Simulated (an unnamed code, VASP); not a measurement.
# AlAs: VASP beside the unnamed code

Aim: how closely do two programs agree when they are given the same cell, functional and k mesh? The structure shown comes from an earlier run, which isn't shown and may have moved the atoms alone.

Calculated with the unnamed code; plane waves, with VASP 6.6.1 beside it; LDA.

### 1. Starting point

It takes space group F-43m (No. 216, cubic). The conventional cell has a = 5.627 Å, b = 5.627 Å, c = 5.627 Å, α = 90.00°, β = 90.00°, γ = 90.00°. Al has 4 As at 2.44 Å nearest. Nearest to As lie 4 Al at 2.44 Å. Farther neighbours are not listed.

Coordinates:

```cif
data_structure
_symmetry_space_group_name_H-M 'F-43m'
_symmetry_Int_Tables_number 216
_cell_length_a 5.6266
_cell_length_b 5.6266
_cell_length_c 5.6266
_cell_angle_alpha 90.000
_cell_angle_beta 90.000
_cell_angle_gamma 90.000
_cell_volume 178.13
loop_
_atom_site_label
_atom_site_type_symbol
_atom_site_symmetry_multiplicity
_atom_site_Wyckoff_symbol
_atom_site_fract_x
_atom_site_fract_y
_atom_site_fract_z
_atom_site_occupancy
Al1 Al 4 a 0.00000 0.00000 0.00000 1
As1 As 4 d 0.25000 0.25000 0.75000 1
```

### 2. The unnamed code: elastic constants, LDA

Unnamed-code runs on norm-conserving files, of PseudoDojo where its log says so.

Elastic constants are differences of stresses under small strains, so they test the stress and the mesh.

input.yaml

```yaml
crystal:
  lattice:
    - [0.0, 2.8133202682, 2.8133202682]
    - [2.8133202682, 0.0, 2.8133202682]
    - [2.8133202682, 2.8133202682, 0.0]
  atoms:
    - { symbol: Al, position: [0.0, 0.0, 0.0] }
    - { symbol: As, position: [0.25, 0.25, 0.25] }
kpoints:
  mp_grid: { grid: [8, 8, 8] }
hamiltonian:
  xc: lda
  pseudopotentials: { kind: nc, accuracy: standard }
scf:
  occupations: { method: fixed }
output:
  forces: true
  stress: true
  eigenvalues: true
basis:
  ecutwfc: 925.187
elastic:
  mode: relaxed_ion
```

On the command line:

```bash
$ dft run input.yaml --threads 4 --pin off --max-ram 8192MiB --backend cpu --events-out ev --progress --plain --runs-dir out
```

Output:

```text
Warning: basis.ecutwfc = 925.187 eV is below the records' recommended 1088.45545 eV, and the density's cutoff is lower with it unless basis.ecutrho_ratio is high enough to keep the records' density cutoff: compare with a run at a higher cutoff
Engine: dft, aarch64-unknown-linux-gnu
Pseudopotentials: kind: nc
Pseudopotential: Al, nc, valence charge 3, recommended cutoff 598.650497 eV (normal), Al.nc.paw (PseudoDojo's, or run here from an input of PseudoDojo's; its table is named by hamiltonian.pseudopotentials.accuracy)
Pseudopotential: As, nc, valence charge 15, recommended cutoff 1088.45545 eV (normal), As.nc.paw (PseudoDojo's, or run here from an input of PseudoDojo's; its table is named by hamiltonian.pseudopotentials.accuracy)
Functional definition: SPW92
  exchange = slater_x
  correlation = pw_c
Crystal: 2 atoms, lattice volume = 44.534 Å³
Basis set: ecut = 925.187 eV, 2741 PW (Γ)
Bands: 13, of which v1, the nominal top of the filled ones, is band 9 counted from 1 (8 counted from 0)
Symmetry: 24 space group operations
Space group: F-43m (ITA 216), of the structure as read, at distance tolerance 3.5e-5 Å
k-points: 29 of 512 (time reversal used)
Non-local potential: Al, projectors of the file, l = 0: 2, l = 1: 2, l = 2: 2
Non-local potential: As, projectors of the file, l = 0: 2, l = 1: 2, l = 2: 2
Initial density: superposition of atomic densities (chi_scale 0.1, normalization cell, long waves kept (reshape's long-wave potential 0.00 eV rms))
Initial wavefunctions: pseudopotential atomic-orbital guess
Functional: x = slater, c = lda
SCF iter   1: F=—  HF=-2948.963943 eV  |F-HF|=—  |Δ(HF+E_count)|=         —  Δρ=3.91e-2  dr2=6.91e-1  ethr=3.10e-3  ⟨swp⟩=5.0  Hψ=1984  notcnv=0  defer=52
preconditioner: auto → none  [insulator: Δε(μ)=1.820 eV  Ē_g=10.198 eV  n_scr=14 (ndim 8)  ℏωp=15.7 eV  f_vac=0.000  ε∞_Penn≈3.4]
SCF iter   2: F=—  HF=-2948.774478 eV  |F-HF|=—  |Δ(HF+E_count)|=   1.89e-1  Δρ=1.64e-2  dr2=8.96e-2  ethr=3.10e-3  ⟨swp⟩=2.0  Hψ=675  notcnv=0  defer=50
SCF iter   3: F=—  HF=-2948.754179 eV  |F-HF|=—  |Δ(HF+E_count)|=   2.03e-2  Δρ=3.99e-3  dr2=5.96e-3  ethr=4.98e-4  ⟨swp⟩=3.0  Hψ=704  notcnv=0  defer=52
SCF iter   4: F=—  HF=-2948.752641 eV  |F-HF|=—  |Δ(HF+E_count)|=   1.54e-3  Δρ=1.02e-3  dr2=1.35e-4  ethr=3.31e-5  ⟨swp⟩=2.1  Hψ=541  notcnv=0  defer=55
SCF iter   5: F=—  HF=-2948.752620 eV  |F-HF|=—  |Δ(HF+E_count)|=   2.12e-5  Δρ=4.75e-5  dr2=4.60e-7  ethr=7.47e-7  ⟨swp⟩=2.8  Hψ=663  notcnv=0  defer=52
SCF iter   6: F=—  HF=-2948.752611 eV  |F-HF|=—  |Δ(HF+E_count)|=   9.05e-6  Δρ=8.35e-6  dr2=8.79e-9  ethr=2.56e-9  ⟨swp⟩=2.7  Hψ=662  notcnv=0  defer=52
SCF iter   7: F=—  HF=-2948.752611 eV  |F-HF|=—  |Δ(HF+E_count)|=   1.33e-9  Δρ=5.71e-7  dr2=6.19e-11  ethr=4.88e-11  ⟨swp⟩=2.0  Hψ=442  notcnv=0  defer=52
SCF iter   8: F=—  HF=-2948.752611 eV  |F-HF|=—  |Δ(HF+E_count)|=  4.82e-11  Δρ=5.92e-8  dr2=4.08e-13  ethr=3.44e-13 (applied; sched 1.00e-12)  ⟨swp⟩=2.0  Hψ=637  notcnv=0  defer=52
SCF iter   9: F=-2948.752611 eV  HF=-2948.752611 eV  |F-HF|=1.82e-12  |Δ(HF+E_count)|=    0.00e0  Δρ=4.87e-9  dr2=3.08e-15  ethr=1.00e-12  ⟨swp⟩=8.6  Hψ=2330  notcnv=0
SCF 1 converged in 9 iterations: F = -2948.752611 eV  dr2 = 3.08e-15
Crystal: 2 atoms, lattice volume = 44.355 Å³
Symmetry: 8 space group operations
k-points: 59 of 512 (time reversal used)
Initial density: handed on by an earlier stage of this run
Initial wavefunctions: those handed on with the density
iter 1 solved again at ethr=2.07e-7 eV; its pass at ethr=3.10e-3 eV (dr2=3.73e-5 eV) is discarded
SCF iter   1: F=—  HF=-2948.751991 eV  |F-HF|=—  |Δ(HF+E_count)|=         —  Δρ=2.76e-4  dr2=3.85e-5  ethr=2.07e-7  ⟨swp⟩=2.8  Hψ=5061  notcnv=0  defer=102
preconditioner: auto → none  [insulator: Δε(μ)=1.297 eV  Ē_g=9.992 eV  n_scr=14 (ndim 8)  ℏωp=15.8 eV  f_vac=0.002  ε∞_Penn≈3.5]
SCF iter   2: F=—  HF=-2948.751990 eV  |F-HF|=—  |Δ(HF+E_count)|=   8.33e-7  Δρ=1.17e-4  dr2=5.65e-6  ethr=2.07e-7  ⟨swp⟩=1.2  Hψ=805  notcnv=0  defer=73
SCF iter   3: F=—  HF=-2948.751982 eV  |F-HF|=—  |Δ(HF+E_count)|=   7.50e-6  Δρ=2.16e-5  dr2=2.29e-7  ethr=3.14e-8  ⟨swp⟩=2.5  Hψ=1004  notcnv=0  defer=13
SCF iter   4: F=—  HF=-2948.751980 eV  |F-HF|=—  |Δ(HF+E_count)|=   2.05e-6  Δρ=7.27e-6  dr2=1.02e-8  ethr=1.27e-9  ⟨swp⟩=2.0  Hψ=984  notcnv=0  defer=3
SCF iter   5: F=—  HF=-2948.751980 eV  |F-HF|=—  |Δ(HF+E_count)|=   1.28e-9  Δρ=6.50e-7  dr2=1.26e-10  ethr=5.64e-11  ⟨swp⟩=2.2  Hψ=1143  notcnv=0  defer=4
SCF iter   6: F=—  HF=-2948.751980 eV  |F-HF|=—  |Δ(HF+E_count)|=  1.14e-11  Δρ=1.09e-7  dr2=2.49e-12  ethr=7.00e-13 (applied; sched 1.00e-12)  ⟨swp⟩=2.7  Hψ=1240  notcnv=0  defer=4
SCF iter   7: F=-2948.751980 eV  HF=-2948.751980 eV  |F-HF|=1.36e-12  |Δ(HF+E_count)|=    0.00e0  Δρ=1.08e-8  dr2=3.85e-14  ethr=1.00e-12  ⟨swp⟩=5.5  Hψ=2863  notcnv=0
SCF 2 converged in 7 iterations: F = -2948.751980 eV  dr2 = 3.85e-14
Crystal: 2 atoms, lattice volume = 44.712 Å³
[...]
SCF iter   3: F=—  HF=-2948.751905 eV  |F-HF|=—  |Δ(HF+E_count)|=   3.25e-8  Δρ=4.90e-6  dr2=4.74e-9  ethr=1.07e-9  ⟨swp⟩=2.3  Hψ=2037  notcnv=0  defer=185
SCF iter   4: F=—  HF=-2948.751905 eV  |F-HF|=—  |Δ(HF+E_count)|=  7.76e-10  Δρ=9.99e-7  dr2=2.17e-10  ethr=2.63e-11  ⟨swp⟩=2.0  Hψ=2026  notcnv=0  defer=185
SCF iter   5: F=—  HF=-2948.751905 eV  |F-HF|=—  |Δ(HF+E_count)|=  3.46e-11  Δρ=1.41e-7  dr2=2.26e-12  ethr=1.21e-12  ⟨swp⟩=2.1  Hψ=2009  notcnv=0  defer=185
SCF iter   6: F=-2948.751905 eV  HF=-2948.751905 eV  |F-HF|=9.09e-13  |Δ(HF+E_count)|=  1.82e-12  Δρ=1.71e-8  dr2=6.80e-14  ethr=1.00e-12  ⟨swp⟩=5.7  Hψ=4632  notcnv=0
SCF 14 converged in 6 iterations: F = -2948.751905 eV  dr2 = 6.80e-14
relax step   2: F+E_penalty+E_count = -2948.75190480 eV  Δ(F+E_penalty+E_count) = -1.366e-5 eV  max|allowed force component| = 2.329e-9 eV/Å  Δτ_max = 0.0009 Å  (6 SCF iters, accepted)
[...]
relax step   1: F+E_penalty+E_count = -2948.75179076 eV  Δ(F+E_penalty+E_count) = +0.000e0 eV  max|allowed force component| = 3.200e-2 eV/Å  Δτ_max = 0.0000 Å  (9 SCF iters, accepted)
[...]
relax step   2: F+E_penalty+E_count = -2948.75184539 eV  Δ(F+E_penalty+E_count) = -5.463e-5 eV  max|allowed force component| = 1.203e-6 eV/Å  Δτ_max = 0.0017 Å  (7 SCF iters, accepted)
iter 1 solved again at ethr=1.00e-12 eV; its pass at ethr=3.10e-3 eV (dr2=7.62e-15 eV) is discarded
SCF iter   1: F=—  HF=-2948.751845 eV  |F-HF|=—  |Δ(HF+E_count)|=         —  Δρ=3.01e-9  dr2=4.60e-15  ethr=1.00e-12  ⟨swp⟩=2.1  Hψ=6880  notcnv=0  defer=5
SCF iter   2: F=-2948.751845 eV  HF=-2948.751845 eV  |F-HF|=0.00e0  |Δ(HF+E_count)|=  9.09e-13  Δρ=6.57e-10  dr2=1.11e-16  ethr=1.00e-12  ⟨swp⟩=5.3  Hψ=4541  notcnv=0
SCF 18 converged in 2 iterations: F = -2948.751845 eV  dr2 = 1.11e-16
SCF converged after 9 iterations
Free energy (F): -2948.752611 eV
Harris-Foulkes:  -2948.752611 eV  (|F-HF|=1.82e-12)
Internal energy: -2948.752611 eV  (E = F + TS)
E sigma→0 (E₀):  -2948.752611 eV
Fermi energy:    6.449819 eV
--- Per-component energies (eV) ---
  E_band       = -267.877446
  E_kinetic    = 2090.272720
  E_local      = -2551.903488  (includes V_loc(G=0)·N_el)
  E_nonlocal   = -1369.132658
  E_hartree    = 1013.789782
  E_xc         = -666.601459
  E_vxc        = -464.693583  (∫ρ·V_xc dr)
  E_ewald      = -1465.177508
  E_smearing   = -0.000000  (= −TS)
  E_closure    = -0.000000  (closes the sum)
  Σ components = -2948.752611   (vs F -2948.752611, Δ=0.00e0)
--- Forces (eV/Å), atoms counted from 1 ---
  atom   1  Al     0.00000000     0.00000000     0.00000000
  atom   2  As    -0.00000000     0.00000000    -0.00000000
  max |Σ_I F_I| component: 1.11e-16 eV/Å
--- Stress (GPa, compression-positive) ---
       -0.110437       0.000000      -0.000000
        0.000000      -0.110437       0.000000
        0.000000       0.000000      -0.110437
  P = ⅓ Tr σ = -0.1104 GPa (-1.104 kbar)
--- Band table (eV; the first three rows and the last of 29) ---
  k-point 0: bands = [... 5 lower, -5.5694, 6.4498, 6.4498, 6.4498, 8.4294, 10.7509, 10.7509, 10.7509]
  k-point 1: bands = [... 5 lower, -5.4142, 4.9874, 6.2862, 6.2862, 9.1995, 11.0350, 11.0350, 11.1385]
  k-point 2: bands = [... 5 lower, -4.9830, 2.9997, 5.9642, 5.9642, 9.0159, 11.3739, 11.3739, 12.8779]
  k-point 28: bands = [... 5 lower, -3.5351, 1.3066, 3.1888, 3.5557, 10.7239, 12.1160, 12.1423, 12.4730]
--- Elastic constants: 2 strain directions × 4 members + reference (group order 24) ---
  dense FFT box of the reference and of every strained cell: 40×40×40
  strains applied: 11, 23; error gains: componentwise 1.00 (the most a stress slope's error grows in a printed constant), spectral 1.73 (1 for all six strains in a standard setting)
  C = ∂σ_k/∂η_j (tension-positive GPa; Voigt order 11 22 33 23 13 12):
       116.433     57.642     57.642      0.000     -0.000     -0.000
        57.642    116.433     57.642      0.000     -0.000      0.000
        57.642     57.642    116.433      0.000      0.000     -0.000
        -0.000      0.000      0.000     56.288     -0.000      0.000
         0.000      0.000      0.000      0.000     56.288      0.000
        -0.000      0.000      0.000     -0.000      0.000     56.288
  reference stress σ⁰ (GPa):      0.110      0.110      0.110     -0.000      0.000     -0.000
  C* (energy form; C + prestress term) asymmetry max|C*_kj − C*_jk| = 1.421e-14 GPa — a small one proves nothing (zero by symmetry where the batch's group is 432, −43m or m−3m); a large one is finite-difference/SCF noise where every solve meets its electron count
  moduli (Voigt/Reuss/Hill, GPa): K = 77.24/77.24/77.24   G = 45.53/41.21/43.37   E = 109.60   ν = 0.264
  mechanically stable: yes (min eigenvalue of sym C = 56.29 GPa)
  strain η (Voigt 11):  stress-route row diagonal C_11 = 116.43 GPa, energy-path curvature d²(F+E_count+ΔE)/dδ²/Ω₀ = 113.71 GPa
    cells at ±δ against ±2δ: C11 115.61 and 113.15 GPa, apart by 2.11 % of the column's largest entry
         δ    σ_11 (GPa)             F (eV)   n_scf  n_hpsi   n_pw
    -4.000e-3      -0.3351       -2948.7519804       7   13674   2854   relax 0 steps, max|allowed force component| 1.11e-16 eV/Å
    -2.000e-3      -0.1118       -2948.7524575       5   12030   2874   relax 0 steps, max|allowed force component| 1.11e-16 eV/Å
     2.000e-3       0.3506       -2948.7511646       6   14397   2880   relax 0 steps, max|allowed force component| 1.11e-16 eV/Å
     4.000e-3       0.5701       -2948.7510287       6   12425   2880   relax 0 steps, max|allowed force component| 1.11e-16 eV/Å
  strain η (Voigt 23):  stress-route row diagonal C_44 = 56.29 GPa, energy-path curvature d²(F+E_count+ΔE)/dδ²/Ω₀ = 52.05 GPa
    cells at ±δ against ±2δ: C44 56.02 and 55.22 GPa, apart by 1.42 % of the column's largest entry
         δ    σ_23 (GPa)             F (eV)   n_scf  n_hpsi   n_pw
    -4.000e-3      -0.2209       -2948.7518454       2   12331   2874   relax 3 steps, max|allowed force component| 2.04e-7 eV/Å
    -2.000e-3      -0.1120       -2948.7519048       2   12368   2874   relax 2 steps, max|allowed force component| 3.00e-7 eV/Å
     2.000e-3       0.1120       -2948.7519048       2   12360   2874   relax 2 steps, max|allowed force component| 2.33e-9 eV/Å
     4.000e-3       0.2209       -2948.7518454       2   12341   2874   relax 2 steps, max|allowed force component| 1.20e-6 eV/Å
```

It took 93 s on 4 threads of Arm Neoverse N1, shared host; peak memory 0.48 GiB.

[end of part 1 of 2]

[Lines on the potential files, build, host, timing and source positions are cut from VASP's logs without a mark.]

[Logs are printed without paths, hosts, clocks, repeated set-up lines and the standing remarks that a program may print on its own settings, such as how far it seeks lower states.]

[Hosts, paths, dates, database ids (printed as entryN), source tags and the programs' standing remarks are cut or masked in the printed files.]

[VASP runs that did not converge can be left out without a line of their own.]
